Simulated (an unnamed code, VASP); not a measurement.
# Cross-check of Sr2CuO3 between VASP and the unnamed code

One calculation is typed for both programs; each brings its own data sets and cutoff. How far apart do they land? The cell is a member of a volume series, scaled by 0.96 from a relaxed one, so a pressure remains.

Calculated with the unnamed code; plane waves, with VASP 6.6.1 beside it; single point at PBEsol.

### 1. Starting point

It takes space group Immm (No. 71, orthorhombic). The conventional cell has a = 3.445 Å, b = 3.863 Å, c = 12.358 Å, α = 90.00°, β = 90.00°, γ = 90.00°. Nearest to Sr lie 7 O at 2.46 to 2.59 Å. Cu has 4 O at 1.91 to 1.93 Å nearest. Nearest to O lie 1 Cu at 1.91 Å and 5 Sr at 2.46 to 2.59 Å. Nearest to O lie 2 Cu at 1.93 Å and 4 Sr at 2.50 Å. Farther neighbours and most contacts between anions are not listed.

Coordinates:

```xyz
6
Lattice="-1.7227 1.9316 6.1789 1.7227 -1.9316 6.1789 1.7227 1.9316 -6.1789" Properties=species:S:1:pos:R:3 pbc="T T T"
Sr    1.7227    0.0000    1.8140
Sr    0.0000    1.9316    4.3649
Cu    0.0000    1.9316    0.0000
O     1.7227    0.0000    4.2693
O     0.0000    1.9316    1.9096
O     0.0000    0.0000    0.0000
```

### 2. VASP: single point, PBEsol, volume scaled by 0.96

With cell and atoms fixed, the geometry can't cause a difference; cores, projectors, grids and the points listed under the comparison can.

Lines of VASP's logs that name or quote its potential files are left out.

INCAR

```
SYSTEM = Sr2CuO3
PREC = Accurate
ENCUT = 520
EDIFF = 1E-06
NELM = 100
ISMEAR = 0
SIGMA = 0.05
LREAL = .FALSE.
ALGO = Normal
GGA = PS
NBANDS = 30
LORBIT = 11
LWAVE = .FALSE.
LCHARG = .FALSE.
KPAR = 4
ISIF = 2
```

POSCAR

```
Sr2CuO3
1.0
   -1.7227254544      1.9316444953      6.1789385138
    1.7227254544     -1.9316444953      6.1789385138
    1.7227254544      1.9316444953     -6.1789385138
Sr Cu O
2 1 3
Direct
    0.1467921072      0.6467921072      0.5000000000
    0.8532078928      0.3532078928      0.5000000000
    0.5000000000      0.0000000000      0.5000000000
    0.3454725049      0.8454725049      0.5000000000
    0.6545274951      0.1545274951      0.5000000000
    0.0000000000      0.0000000000      0.0000000000
```

KPOINTS

```
Automatic mesh
0
Gamma
9 9 9
0 0 0
```

PAW data sets: Sr_sv, Cu and O (PBE family, release 64).

Launch:

```
$ mpirun -np 4 vasp_std
```

Numbers of over 12 decimals in the logs are rounded to 6 here.

Log:

```text
[banner, memory and clock lines left out]
running    4 mpi-ranks, on    1 nodes
 distrk:  each k-point on    1 cores,    4 groups
 distr:  one band on    1 cores,    1 groups

 POSCAR found type information on POSCAR SrCuO
 POSCAR found :  3 types and       6 ions
|                                                                             |
|               ----> ADVICE to this user running VASP <----                  |
|                                                                             |
|     You enforced a specific xc type in the INCAR file but a different       |
|     [... a line on the potential file left out ...]
|     I HOPE YOU KNOW WHAT YOU ARE DOING!                                     |
|                                                                             |

 LDA part: xc-table for (Slater+PW92), standard interpolation
 POSCAR, INCAR and KPOINTS ok, starting setup
 FFT: planning ... GRIDC
 FFT: planning ... GRID_SOFT
 FFT: planning ... GRID
 WAVECAR not read
 entering main loop
       N       E                     dE             d eps       ncg     rms          rms(c)
DAV:   1     0.492303885751E+03    0.49230E+03   -0.23496E+04  7524   0.184E+03
DAV:   2     0.169695137066E+02   -0.47533E+03   -0.44516E+03  8294   0.461E+02
DAV:   3    -0.431230449190E+02   -0.60093E+02   -0.58406E+02 11540   0.154E+02
DAV:   4    -0.457066228264E+02   -0.25836E+01   -0.25625E+01 10920   0.291E+01
DAV:   5    -0.458316118884E+02   -0.12499E+00   -0.12487E+00 11564   0.554E+00    0.382E+01
DAV:   6    -0.462900122698E+02   -0.45840E+00   -0.13177E+02 10008   0.180E+02    0.301E+01
DAV:   7    -0.365883877683E+02    0.97016E+01   -0.32925E+01 10940   0.117E+02    0.183E+01
DAV:   8    -0.375953483243E+02   -0.10070E+01   -0.10855E+01 10568   0.976E+01    0.937E+00
DAV:   9    -0.366059068826E+02    0.98944E+00   -0.90528E+00 10194   0.665E+01    0.363E+00
DAV:  10    -0.364372317292E+02    0.16868E+00   -0.10817E+00 11732   0.269E+01    0.691E-01
DAV:  11    -0.364512940715E+02   -0.14062E-01   -0.16065E-01  8902   0.187E+00    0.100E+00
DAV:  12    -0.364525096561E+02   -0.12156E-02   -0.10582E-02 12932   0.498E-01    0.994E-01
DAV:  13    -0.364527032292E+02   -0.19357E-03   -0.20086E-04 11314   0.108E-01    0.870E-01
DAV:  14    -0.364613865939E+02   -0.86834E-02   -0.78199E-02 11160   0.646E+00    0.451E+00
DAV:  15    -0.364515624100E+02    0.98242E-02   -0.17702E-02  9462   0.216E+00    0.195E+00
DAV:  16    -0.364494988580E+02    0.20636E-02   -0.45525E-03 11498   0.848E-01    0.945E-01
DAV:  17    -0.364492356568E+02    0.26320E-03   -0.58861E-04 12772   0.381E-01    0.500E-01
DAV:  18    -0.364491225882E+02    0.11307E-03   -0.38882E-04 10556   0.174E-01    0.130E-01
DAV:  19    -0.364491030878E+02    0.19500E-04   -0.54314E-05 11816   0.253E-01    0.701E-02
DAV:  20    -0.364491029288E+02    0.15894E-06   -0.30260E-05 11288   0.847E-02    0.294E-02
DAV:  21    -0.364491017322E+02    0.11966E-05   -0.47455E-06  9084   0.334E-02    0.967E-03
DAV:  22    -0.364491016154E+02    0.11681E-06   -0.15787E-07  5028   0.510E-03
   1 F= -.36449102E+02 E0= -.36447342E+02  d E =-.351973E-02
```

Parts of OUTCAR (step 2):

```text
ion  position               nearest neighbor table
   1  0.147  0.647  0.500-   4 2.46   6 2.50   6 2.50   5 2.59   5 2.59   5 2.59   5 2.59   3 3.16
                             3 3.16   3 3.16   3 3.16   2 3.63   2 3.63   2 3.63   2 3.63   2 3.63
   2  0.853  0.353  0.500-   5 2.46   6 2.50   6 2.50   4 2.59   4 2.59   4 2.59   4 2.59   3 3.16
                             3 3.16   3 3.16   3 3.16   1 3.63   1 3.63   1 3.63   1 3.63   1 3.63
   3  0.500  0.000  0.500-   4 1.91   5 1.91   6 1.93   6 1.93   1 3.16   1 3.16   1 3.16   1 3.16
                             2 3.16   2 3.16   2 3.16   2 3.16
   4  0.345  0.845  0.500-   3 1.91   1 2.46   2 2.59   2 2.59   2 2.59   2 2.59
   5  0.655  0.155  0.500-   3 1.91   2 2.46   1 2.59   1 2.59   1 2.59   1 2.59
   6  0.000  0.000  0.000-   3 1.93   3 1.93   1 2.50   1 2.50   2 2.50   2 2.50

  LATTYP: Found a body centered orthorhombic cell.
 ALAT       =     3.4454509088
 B/A-ratio  =     1.1212723945
 C/A-ratio  =     3.5867227120

 Subroutine GETGRP returns: Found  8 space group operations
 (whereof  8 operations were pure point group operations)

The static configuration has the point symmetry D_2h.

 Found    125 irreducible k-points:

   k-points           NKPTS =    125   k-points in BZ     NKDIM =    125   number of bands    NBANDS=     30

   dimension x,y,z NGX =    50 NGY =   50 NGZ =   50
   dimension x,y,z NGXF=   100 NGYF=  100 NGZF=  100

   ENCUT  =  520.0 eV  38.22 Ry    6.18 a.u.  12.46 12.46 12.46*2*pi/ulx,y,z

   NELECT =      49.0000    total number of electrons

 k-points in reciprocal lattice and weights: Automatic mesh
   0.00000000  0.00000000  0.00000000       0.001
   0.11111111  0.00000000 -0.00000000       0.005
   0.22222222  0.00000000 -0.00000000       0.005
   0.33333333  0.00000000  0.00000000       0.005
   0.44444444  0.00000000 -0.00000000       0.005
   0.00000000  0.11111111 -0.00000000       0.005
   0.11111111  0.11111111 -0.00000000       0.011
   0.22222222  0.11111111 -0.00000000       0.011
   0.33333333  0.11111111  0.00000000       0.011
[...]
0.44444444 -0.44444444  0.44444444       0.003
  -0.44444444 -0.44444444  0.44444444       0.003

 average (electrostatic) potential at core
       1 -34.9636       2 -34.9636       3 -67.3364       4 -70.3047       5 -70.3047
       6 -70.7915

 E-fermi :   4.1131

 k-point     1 :       0.0000    0.0000    0.0000
  band No.  band energies     occupation
    ...
     21       2.1675      2.00000
     22       2.3877      2.00000
     23       2.5794      2.00000
     24       2.6380      2.00000
     25       2.7803      2.00000
     26       5.8555      0.00000
     27       7.2071      0.00000
     28       8.0213      0.00000
     29       9.7929      0.00000
     30       9.8016      0.00000

 k-point     2 :       0.1111    0.0000   -0.0000
  band No.  band energies     occupation
    ...
     21       2.0362      2.00000
     22       2.1118      2.00000
     23       2.5162      2.00000
     24       2.7406      2.00000
     25       3.1859      2.00000
     26       6.0733      0.00000
     27       7.3813      0.00000
     28       8.3002      0.00000
     29       9.7186      0.00000
     30       9.9916      0.00000

 k-point     3 :       0.2222    0.0000   -0.0000
  band No.  band energies     occupation
    ...
     21       2.1849      2.00000
     22       2.2107      2.00000
     23       2.3967      2.00000
     24       2.6518      2.00000
     25       3.9717      1.99994
     26       6.6720      0.00000
     27       7.9147      0.00000
     28       8.9078      0.00000
     29       9.6331      0.00000
     30      10.3496      0.00000

  Total        2.0358061      2.8070918      3.0106596      0.0000000      0.0000000      0.0000000
  in kB       39.6579132     54.6827138     58.6482552      0.0000000      0.0000000      0.0000000
  external PRESSURE =      50.9962941 kB  Pullay stress =       0.0000000 kB

  energy-cutoff  :      520.00
  volume of cell :       82.25
      direct lattice vectors                 reciprocal lattice vectors
    -1.722725454  1.931644495  6.178938514     0.000000000  0.258846802  0.080920048
     1.722725454 -1.931644495  6.178938514     0.290237773  0.000000000  0.080920048
     1.722725454  1.931644495 -6.178938514     0.290237773  0.258846802  0.000000000

 POSITION                                       TOTAL-FORCE (eV/Angst)
 -----------------------------------------------------------------------------------
      1.72273      0.00000      1.81404         0.000000      0.000000      0.067711
      0.00000      1.93164      4.36490        -0.000000      0.000000     -0.067711
      0.00000      1.93164      0.00000         0.000000      0.000000     -0.000000
      1.72273     -0.00000      4.26931         0.000000     -0.000000     -0.176603
      0.00000      1.93164      1.90963         0.000000     -0.000000      0.176603
      0.00000      0.00000      0.00000         0.000000      0.000000      0.000000
 -----------------------------------------------------------------------------------
    total drift:                               -0.000000      0.000000     -0.000000

  FREE ENERGIE OF THE ION-ELECTRON SYSTEM (eV)
  ---------------------------------------------------
  free  energy   TOTEN  =       -36.4491016154 eV

  energy  without entropy=      -36.4455818833  energy(sigma->0) =      -36.44734175

 total charge
# of ion       s       p       d       tot
------------------------------------------
    1        2.014   5.789   0.287   8.090
    2        2.014   5.789   0.287   8.090
    3        0.441   0.472   9.125  10.038
    4        1.551   3.418   0.000   4.969
    5        1.551   3.418   0.000   4.969
    6        1.561   3.435   0.000   4.996
--------------------------------------------------
tot          9.132  22.321   9.699  41.151

[... 3 further parts left out ...]
```

This run has no spin polarisation, so a moment on Cu, if there is one, isn't seen. Its electron count is odd, so without a moment it is a metal by construction. The scan keeps the cell's shape and the fractional positions fixed. Oxides and halides of Cu are often magnetic insulators, and a metal at this level, without U or exact exchange, may be an artefact.

### 3. The unnamed code: single point, PBEsol, volume scaled by 0.96

The unnamed code runs on its default PAW (the set named soft_2) files.

The same cell, functional, mesh and smearing now go to the unnamed code, which takes its cutoff from its data sets.

input.yaml

```yaml
crystal:
  lattice:
    - [-1.7227254544, 1.9316444953, 6.1789385138]
    - [1.7227254544, -1.9316444953, 6.1789385138]
    - [1.7227254544, 1.9316444953, -6.1789385138]
  atoms:
    - { symbol: Sr, position: [0.1467921072, 0.6467921072, 0.5] }
    - { symbol: Sr, position: [0.8532078928, 0.3532078928, 0.5] }
    - { symbol: Cu, position: [0.5, 0.0, 0.5] }
    - { symbol: O, position: [0.3454725049, 0.8454725049, 0.5] }
    - { symbol: O, position: [0.6545274951, 0.1545274951, 0.5] }
    - { symbol: O, position: [0.0, 0.0, 0.0] }
hamiltonian:
  xc: pbesol
  pseudopotentials: { kind: paw }
kpoints:
  mp_grid: { grid: [9, 9, 9] }
scf:
  occupations: { method: gaussian, width: 0.05 }
  n_extra_bands: 5
output:
  forces: true
  stress: true
  eigenvalues: true
```

Launch:

```
$ dft run input.yaml --threads 4 --pin off --max-ram 9216MiB --backend cpu --events-out ev --progress --plain --runs-dir out
```

Log:

```text
basis.fft_grid_basis auto: the FFT boxes are laid along the combinations [[1, 0, 1], [0, 1, 1], [0, 0, 1]] of the cell's own vectors, 3.863, 3.445 and 6.699 Å long. The dense box has 27×24×45 points. Along the cell's own vectors, as sized, it would have 45×45×45, 3.12 times as many. Of the 8 symmetry operations that the crystal satisfies within crystal.symmetry.tolerance (time reversal apart; of a slab, those that ke [...]
scf.n_extra_bands = 5 over 29 filled bands (N_el = 57.0): the run solves 34 bands
Engine: dft, aarch64-unknown-linux-gnu
Pseudopotentials: kind: paw
Pseudopotential: Sr, paw, valence charge 10, recommended cutoff 420 eV (normal), Sr.paw
Pseudopotential: Cu, paw, valence charge 19, recommended cutoff 420 eV (normal), Cu.paw
Pseudopotential: O, paw, valence charge 6, recommended cutoff 420 eV (normal), O.paw
Functional definition: PBEsol
  exchange = pbesol_x
  correlation = pbesol_c
Crystal: 6 atoms, lattice volume = 82.246 Å³
Basis set: ecut = 420 eV, 1611 PW (Γ), FFT grids on a1+a3, a2+a3, a3, exchange–correlation on 54×48×90 points (8 copies of the dense FFT grid, shifted against one another)
Bands: 34, of which v1, the nominal top of the filled ones, is band 29 counted from 1 (28 counted from 0)
Symmetry: 8 space group operations
Space group: Immm (ITA 71), of the structure as read, at distance tolerance 4.3e-5 Å
k-points: 125 of 729
Non-local potential: Sr, projectors of the file, l = 0: 3, l = 1: 2, l = 2: 2
Non-local potential: Cu, projectors of the file, l = 0: 3, l = 1: 2, l = 2: 3, l = 3: 1
Non-local potential: O, projectors of the file, l = 0: 2, l = 1: 2, l = 2: 1
PAW form: soft (Blöchl's): semilocal exchange-correlation on the pseudo side does not see the compensation charge
PAW frozen core: Sr, regenerated for the run's functional, and the local potential with it (the file was generated under x = pbe(κ = 0.804, μ = 0.219515), c = pbe(β = 0.066725))
PAW frozen core: Cu, regenerated for the run's functional, and the local potential with it (the file was generated under x = pbe(κ = 0.804, μ = 0.219515), c = pbe(β = 0.066725))
PAW frozen core: O, regenerated for the run's functional, and the local potential with it (the file was generated under x = pbe(κ = 0.804, μ = 0.219515), c = pbe(β = 0.066725))
PAW one-centre angular grid: Sr, 110 points (default); XC on 64 Gauss nodes
PAW one-centre angular grid: Cu, 590 points (default); XC on 64 Gauss nodes
PAW one-centre angular grid: O, 110 points (default); XC on 64 Gauss nodes
Initial density: superposition of atomic densities (neutral atoms: chi_scale 0, normalization atom), corrected by the library's trained network
Initial wavefunctions: pseudopotential atomic-orbital guess
Functional: x = pbesol(κ = 0.804, μ = 0.123457), c = pbesol(β = 0.046)
SCF iter   1: F=—  HF=-15261.022415 eV  |F-HF|=—  |Δ(HF+E_count)|=         —  Δρ=1.53e-2  dr2=1.57e-1  ethr=1.77e-3  ⟨swp⟩=9.0  Hψ=21839  notcnv=0
preconditioner: auto → Kerker (q_TF=auto, 2.567 Å⁻¹)  [metal: Δε(μ)=0.012 eV  Ē_g=12.934 eV  σ=0.050 eV  W_gap=0.14  n_scr=24 (ndim 8)  ℏωp=27.5 eV  f_vac=0.009  D(μ)=2.72/eV (n_scr^D=24)]
SCF iter   2: F=—  HF=-15260.987597 eV  |F-HF|=—  |Δ(HF+E_count)|=   3.48e-2  Δρ=4.81e-3  dr2=2.18e-2  ethr=2.75e-4  ⟨swp⟩=2.0  Hψ=7403  notcnv=0  defer=158
SCF iter   3: F=—  HF=-15260.983181 eV  |F-HF|=—  |Δ(HF+E_count)|=   4.42e-3  Δρ=1.83e-3  dr2=2.50e-3  ethr=3.83e-5  ⟨swp⟩=2.0  Hψ=6056  notcnv=0  defer=158
SCF iter   4: F=—  HF=-15260.982824 eV  |F-HF|=—  |Δ(HF+E_count)|=   3.58e-4  Δρ=7.88e-4  dr2=5.12e-4  ethr=4.38e-6  ⟨swp⟩=2.0  Hψ=5534  notcnv=0  defer=158
SCF iter   5: F=—  HF=-15260.982799 eV  |F-HF|=—  |Δ(HF+E_count)|=   2.45e-5  Δρ=1.76e-4  dr2=4.80e-5  ethr=8.99e-7  ⟨swp⟩=2.5  Hψ=6485  notcnv=0  defer=158
SCF iter   6: F=—  HF=-15260.982826 eV  |F-HF|=—  |Δ(HF+E_count)|=   2.68e-5  Δρ=7.22e-5  dr2=5.88e-6  ethr=8.42e-8  ⟨swp⟩=2.4  Hψ=6613  notcnv=0  defer=158
SCF iter   7: F=—  HF=-15260.982825 eV  |F-HF|=—  |Δ(HF+E_count)|=   5.99e-7  Δρ=2.60e-5  dr2=1.34e-6  ethr=1.03e-8  ⟨swp⟩=2.0  Hψ=6276  notcnv=0  defer=158
SCF iter   8: F=—  HF=-15260.982825 eV  |F-HF|=—  |Δ(HF+E_count)|=   2.10e-7  Δρ=9.31e-6  dr2=2.83e-7  ethr=2.34e-9  ⟨swp⟩=2.3  Hψ=6391  notcnv=0  defer=158
SCF iter   9: F=-15260.982825 eV  HF=-15260.982825 eV  |F-HF|=9.20e-8  |Δ(HF+E_count)|=   4.10e-8  Δρ=6.94e-6  dr2=9.96e-8  ethr=1.75e-10  ⟨swp⟩=10.7  Hψ=19323  notcnv=0
SCF 1 converged in 9 iterations: F = -15260.982825 eV  dr2 = 9.96e-8
  greatest PAW one-centre occupation: 1.000 electrons in one spin orbital (limit 2), on the Cu atom at site 2 (counted from 0), in its partial waves of l = 0
SCF converged after 9 iterations
Free energy (F): -15260.982825 eV
Harris-Foulkes:  -15260.982825 eV  (|F-HF|=9.20e-8)
Internal energy: -15260.979313 eV  (E = F + TS)
E sigma→0 (E₀):  -15260.981069 eV
Entropy (-TS):   -0.003512 eV (-0.585 meV/atom)
Fermi energy:    10.963661 eV
--- Per-component energies (eV) ---
  E_band       = -536.228497
  E_kinetic    = 1321.083964
  E_local      = -7943.600537  (includes V_loc(G=0)·N_el)
  E_nonlocal   = 941.645752
  E_hartree    = 3250.704567
  E_xc         = -655.828014
  E_vxc        = -725.515863  (∫ρ·V_xc dr)
  E_paw        = -7367.705943  (= ΣΔE_a)
  E_vpaw       = -631.232542  (= ΣTr[D̂ρ^β])
  E_aug_tail   = 0.007590  (compensation charges beyond the density's cutoff)
  E_ewald      = -4807.867453
  E_core_change = 0.580761  (= ΣΔE_core)
  E_smearing   = -0.003512  (= −TS)
  E_closure    = 0.000000  (closes the sum)
  Σ components = -15260.982825   (vs F -15260.982825, Δ=0.00e0)
--- Forces (eV/Å), atoms counted from 1 ---
  atom   1  Sr    -0.00000000     0.00000000     0.04884169
  atom   2  Sr     0.00000000    -0.00000000    -0.04884169
  atom   3  Cu    -0.00000000    -0.00000000    -0.00000000
  atom   4  O     -0.00000000     0.00000000    -0.14372813
  atom   5  O      0.00000000    -0.00000000     0.14372813
  atom   6  O      0.00000000    -0.00000000    -0.00000000
  max |Σ_I F_I| component: 2.78e-17 eV/Å
--- Stress (GPa, compression-positive) ---
        3.267350      -0.000000       0.000000
       -0.000000       4.673384      -0.000000
        0.000000      -0.000000       4.691860
  P = ⅓ Tr σ = 4.2109 GPa (42.109 kbar)
--- Band table (eV; the first three rows and the last of 125) ---
  k-point 0: bands = [... 25 lower, 9.1687, 9.3870, 9.4907, 9.5918, 12.6794, 14.0199, 14.8379, 16.6186, ... 1 higher]
  k-point 1: bands = [... 25 lower, 8.9463, 9.2475, 9.4468, 10.0502, 13.0769, 14.4569, 15.3813, 16.5891, ... 1 higher]
  k-point 2: bands = [... 25 lower, 8.9947, 9.1415, 9.3334, 10.8727, 13.7935, 15.2855, 15.8839, 16.7024, ... 1 higher]
  k-point 124: bands = [... 25 lower, 8.8321, 9.5225, 9.5459, 9.5750, 13.4524, 15.1013, 15.2729, 16.1644, ... 1 higher]
```

Wall time 5 s (4 threads of Arm Neoverse V2, shared host); peak memory 0.55 GiB.

The run ends at a pressure of 4.21 GPa, with forces up to 0.14 eV/Å.

### 4. Comparison

Known differences besides the potentials themselves: the data sets hold 57 valence electrons in the unnamed code (default PAW (the set named soft_2) files) and 49 in VASP; the cutoff is 420 eV in the unnamed code and 520 eV in VASP; the unnamed code makes its cores anew for this functional, VASP keeps those of its PBE data sets; VASP leaves aspherical gradient terms in its spheres out (LASPH is not set), the unnamed code keeps them. Total energies have different zeros and are not compared.

The two programs side by side:

```
                                        quantity  unnamed  VASP  difference
                                  pressure (GPa)    4.21  5.10       -0.89
pressure without the unnamed code's Pulay correction (GPa)    3.71  5.10       -1.39
```

Forces (eV/Å; atoms numbered as in POSCAR):

```
atom       unnamed x, y, z          VASP x, y, z
 Sr1   0.000, 0.000, 0.049   0.000, 0.000, 0.068
 Sr2  0.000, 0.000, -0.049  0.000, 0.000, -0.068
 Cu3   0.000, 0.000, 0.000   0.000, 0.000, 0.000
  O4  0.000, 0.000, -0.144  0.000, 0.000, -0.177
  O5   0.000, 0.000, 0.144   0.000, 0.000, 0.177
  O6   0.000, 0.000, 0.000   0.000, 0.000, 0.000
```

The forces differ by 13 meV/Å r.m.s., which is 20.0 % of the r.m.s. force of 0.06 eV/Å (both taken over all components). The unnamed code's pressure holds a Pulay correction of 0.50 GPa; VASP's holds none.

### 5. Other set-ups

Further runs change the set-up of one program: the unnamed code's method, potentials or start, or VASP's data sets, cutoff or form of LDA. The table gives the unnamed code less VASP for each quantity, since a change that brings one quantity closer may part another.

```
                                        run  r.m.s. force difference (meV/Å)  pressure (GPa)  pressure without the unnamed code's Pulay correction (GPa)
                                   as above                               13           -0.89                                              -1.4
                       cores kept as stored                               12           -0.85                                              -1.3
  unnamed's larger PAW set (cutoff 1050 eV)                               13           -0.88
norm-conserving potentials (cutoff 1252 eV)                               18            -1.1
```

Wall times of the further runs, in the table's order: the unnamed code 5 s, the unnamed code 24 s and the unnamed code 34 s, on 4 threads of Arm Neoverse V2, shared host.

(Continued in part 2 of 2.)

[Lines on the potential files, build, host, timing and source positions are cut from VASP's logs without a mark.]

[Logs are printed without paths, hosts, clocks, repeated set-up lines and the standing remarks that a program may print on its own settings, such as how far it seeks lower states.]

[Hosts, paths, dates, database ids (printed as entryN), source tags and the programs' standing remarks are cut or masked in the printed files.]
